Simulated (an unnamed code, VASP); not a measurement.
# Cross-check of AgBr between VASP and the unnamed code, part 2 of 2

Aim: how closely do two programs agree when they are given the same cell, functional and k mesh? Of the first pair: The two relaxations start from unlike cells of this crystal (the structure described is the unnamed code's start), so only their ends are compared.

VASP 6.6.1 and the unnamed code.

So far: The starting structure; the unnamed code: relaxation of cell and atoms, PBEsol with D3(BJ), pair 1; VASP: relaxation of cell and atoms, PBEsol with D3(BJ), pair 1; Comparison.

## Step 5: VASP: relaxation of cell and atoms, PBEsol with D3(BJ), pair 2

Level of this step: PBEsol with D3(BJ); plane waves and PAW (Ag, Br) (VASP).

The relaxed volume is the usual yardstick between codes: in a stiff, nearly cubic crystal its relative difference is about their pressure difference at one cell divided by the bulk modulus. Its start cell is another than that of the pair before, and may be another structure of the material.

INCAR

```
SYSTEM = AgBr
PREC = Accurate
ENCUT = 500
EDIFF = 1E-07
NELM = 120
ISMEAR = 0
SIGMA = 0.01
LREAL = .FALSE.
ALGO = Normal
GGA = PS
IVDW = 12
NBANDS = 24
LASPH = .TRUE.
LORBIT = 11
LWAVE = .FALSE.
LCHARG = .FALSE.
ISIF = 3
IBRION = 2
NSW = 80
EDIFFG = -0.005
GGA_COMPAT = .FALSE.
NELMIN = 4
EFERMI = MIDGAP
KPAR = 2
```

POSCAR

```
AgBr
1.0
    3.9454560000      0.0000000000     -0.0849990000
    0.0000000000      3.9235590000      0.0000000000
   -0.8225380000      0.0000000000      5.4624130000
Ag Br
2 2
Direct
    0.1486821320      0.2500000637      0.1911131276
    0.8513179063      0.7499999363      0.8088870561
    0.3152622051      0.2500000637      0.7230877585
    0.6847378332      0.7499999363      0.2769124252
```

KPOINTS

```
Automatic mesh
0
Gamma
10 10 8
0 0 0
```

The projector-augmented-wave data sets are Ag and Br (PBE family, release 64).

Started as:

```console
> mpirun -np 2 vasp_std
```

Numbers of over 12 decimals in the logs are rounded to 6 here.

What it wrote:

```text
[banner, memory and clock lines left out]
running    2 mpi-ranks, on    1 nodes
[...]
[... a notice as in an earlier step ...]

 LDA part: xc-table for (Slater+PW92), standard interpolation
 POSCAR, INCAR and KPOINTS ok, starting setup
[...]
entering main loop
       N       E                     dE             d eps       ncg     rms          rms(c)
DAV:   1     0.221821426084E+03    0.22182E+03   -0.17123E+04 12096   0.134E+03
DAV:   2    -0.119753140488E+01   -0.22302E+03   -0.21477E+03 14104   0.284E+02
DAV:   3    -0.116123849576E+02   -0.10415E+02   -0.10363E+02 14848   0.628E+01
DAV:   4    -0.116894583507E+02   -0.77073E-01   -0.77058E-01 13592   0.598E+00
[...]
DAV:  11    -0.113200612069E+02   -0.64488E-05   -0.13144E-05 14096   0.370E-02    0.984E-03
DAV:  12    -0.113200605597E+02    0.64719E-06   -0.26452E-06 14520   0.202E-02    0.389E-03
DAV:  13    -0.113200605975E+02   -0.37779E-07   -0.64128E-07 14320   0.405E-03
   1 F= -.12754437E+02 E0= -.12754437E+02  d E =-.127544E+02
[...]
N       E                     dE             d eps       ncg     rms          rms(c)
DAV:   1    -0.113192213154E+02    0.83924E-03   -0.31798E-03 12232   0.497E-01    0.846E-02
DAV:   2    -0.113190655676E+02    0.15575E-03   -0.45776E-04 12568   0.229E-01    0.300E-02
DAV:   3    -0.113190563198E+02    0.92478E-05   -0.32433E-05 14864   0.360E-02    0.210E-02
DAV:   4    -0.113190562711E+02    0.48737E-07   -0.60212E-06 13328   0.228E-02    0.491E-03
DAV:   5    -0.113190561625E+02    0.10858E-06   -0.10715E-06 14696   0.104E-02    0.450E-03
DAV:   6    -0.113190564685E+02   -0.30600E-06   -0.42700E-07 12408   0.400E-03    0.276E-03
DAV:   7    -0.113190563697E+02    0.98732E-07   -0.55214E-07 12040   0.865E-03
   2 F= -.12754442E+02 E0= -.12754442E+02  d E =-.469998E-05
 trial-energy change:   -0.000005  1 .order   -0.000005   -0.000015    0.000005
 step:   0.7568(harm=  0.7568)  dis= 0.00008  next Energy=   -12.754443 (dE=-0.550E-05)
 reached required accuracy - stopping structural energy minimisation
```

Parts of OUTCAR (step 5):

```text
 Edisp (eV)   -1.43438

 Edisp (eV)   -1.43539

  Total       0.01291     0.00398     0.00623     0.00000     0.00000    -0.00032
  in kB       0.24558     0.07564     0.11851     0.00000     0.00000    -0.00604
  external pressure =        0.15 kB  Pullay stress =        0.00 kB

 POSITION                                       TOTAL-FORCE (eV/Angst)
 -----------------------------------------------------------------------------------
      0.42938      0.98062      1.03109        -0.000014      0.000000      0.001127
      2.69322      2.94186      4.34511         0.000014     -0.000000     -0.001127
      0.64905      0.98062      3.92216        -0.000268     -0.000000      0.000031
      2.47356      2.94186      1.45404         0.000268     -0.000000     -0.000031
 -----------------------------------------------------------------------------------
    total drift:                                0.000178     -0.000474     -0.000262

  FREE ENERGIE OF THE ION-ELECTRON SYSTEM (eV)
  ---------------------------------------------------
  free  energy   TOTEN  =       -12.7544418381 eV

  energy  without entropy=      -12.7544418381  energy(sigma->0) =      -12.75444184

[... 1 part as in an earlier step ...]

[... 3 further parts left out ...]
[key lines of the parts left out:]
E-fermi :   4.9039
```

## Step 6: unnamed code: relaxation of cell and atoms, PBEsol with D3(BJ), pair 2

The same cell, functional and mesh now go to the unnamed code, which takes its cutoff from its data sets.

The cell is taken from a series of runs on this material, whose earlier steps may have relaxed, scaled, displaced or heated it; both programs get it as it stands.

input.yaml

```yaml
crystal:
  lattice:
    - [3.9454559984, 0.0, -0.0849985795]
    - [0.0, 3.923558885, 0.0]
    - [-0.8225381625, 0.0, 5.4624130947]
  atoms:
    - { symbol: Ag, position: [0.1486820177, 0.25, 0.1911130339] }
    - { symbol: Ag, position: [0.8513179823, 0.75, 0.8088869661] }
    - { symbol: Br, position: [0.3152621804, 0.25, 0.7230877069] }
    - { symbol: Br, position: [0.6847378196, 0.75, 0.2769122931] }
kpoints:
  mp_grid: { grid: [10, 10, 8] }
hamiltonian:
  xc: pbesol
  dispersion: d3bj
scf:
  occupations: { method: fixed }
output:
  forces: true
  stress: true
  eigenvalues: true
relax:
  adjacent_minimum: "off"
  f_tol: 0.001
  max_steps: 60
  cell: { stress_tol: 0.01 }
```

Started as:

```console
> dft run input.yaml --threads 2 --pin off --max-ram 5120MiB --backend cpu --events-out ev --progress --plain --runs-dir out
```

What it wrote:

```text
[...]
Crystal: 4 atoms, lattice volume = 84.285 Å³
Basis set: ecut = 420 eV, 1661 PW (Γ), exchange–correlation on 54×54×80 points (8 copies of the dense FFT grid, shifted against one another)
Bands: 32, of which v1, the nominal top of the filled ones, is band 26 counted from 1 (25 counted from 0)
Symmetry: 4 space group operations
[...]
k-points: 252 of 800
[...]
--- Relaxed structure (4 steps of the walk, 4 accepted, 1 SCFs on fresh bases) ---
[...]
cell:  # Å, volume = 84.2787 Å³
    - [3.948350, 0.0, -0.085596]
    - [0.0, 3.921405, 0.0]
    - [-0.823996, 0.0, 5.461143]
  atoms:
    - { symbol: Ag, position: [0.148685, 0.250000, 0.191249] }
    - { symbol: Ag, position: [0.851315, 0.750000, 0.808751] }
    - { symbol: Br, position: [0.315314, 0.250000, 0.723148] }
    - { symbol: Br, position: [0.684686, 0.750000, 0.276852] }
[key lines of the parts left out:]
SCF converged after 5 iterations
Free energy (F): -20519.861472 eV
Fermi energy:    9.775888 eV
P = ⅓ Tr σ = -0.0033 GPa (-0.033 kbar)
```

The job ended after 51 s (2 threads of Intel Xeon Platinum 8488C (Sapphire Rapids), shared host; peak memory 0.76 GiB).

## Step 7: Comparison

What differs besides the data sets and the points named for the pairs above, as far as they apply: fixed occupations in the unnamed code, narrow Gaussian smearing in VASP; the data sets hold 52 valence electrons in the unnamed code (on its default PAW (the set named soft_2) files) and 36 in VASP. Total energies have different zeros and are not compared.

Both answers:

| quantity | unnamed code | VASP | difference |
| --- | --- | --- | --- |
| volume (Å³) | 84.28 | 84.23 | +0.06 % |
| edge a after relaxation, in the typed setting (Å) | 3.949 | 3.946 | +0.09 % |
| edge b after relaxation, in the typed setting (Å) | 3.921 | 3.922 | -0.03 % |
| edge c after relaxation, in the typed setting (Å) | 5.523 | 5.523 | +0.01 % |

## Step 8: Summary of results

| Item | Value |
| --- | --- |
| difference in edge c after relaxation, in the typed setting (relaxation of cell and atoms, PBEsol with D3(BJ), pair 1) | -0.66 % |
| difference in edge a after relaxation, in the typed setting (relaxation of cell and atoms, PBEsol with D3(BJ), pair 2) | 0.091 % |

In words: The difference in edge c after relaxation, in the typed setting is -0.66 % (relaxation of cell and atoms, PBEsol with D3(BJ), pair 1), within the 1.2 % picked in this series as the mark of a large difference, as far as the stopping tolerances let one tell. The data sets hold unlike numbers of valence electrons (52 in the unnamed code and 36 in VASP), so part of the differences may come from the potentials. How closely two codes agree says nothing of how well the functional describes the real material.

[Lines on the potential files, build, host, timing and source positions are cut from VASP's logs without a mark.]

[Logs are printed without paths, hosts, clocks, repeated set-up lines and the standing remarks that a program may print on its own settings, such as how far it seeks lower states.]

[Hosts, paths, dates, database ids (printed as entryN), source tags and the programs' standing remarks are cut or masked in the printed files.]

[VASP runs that did not converge can be left out without a line of their own.]
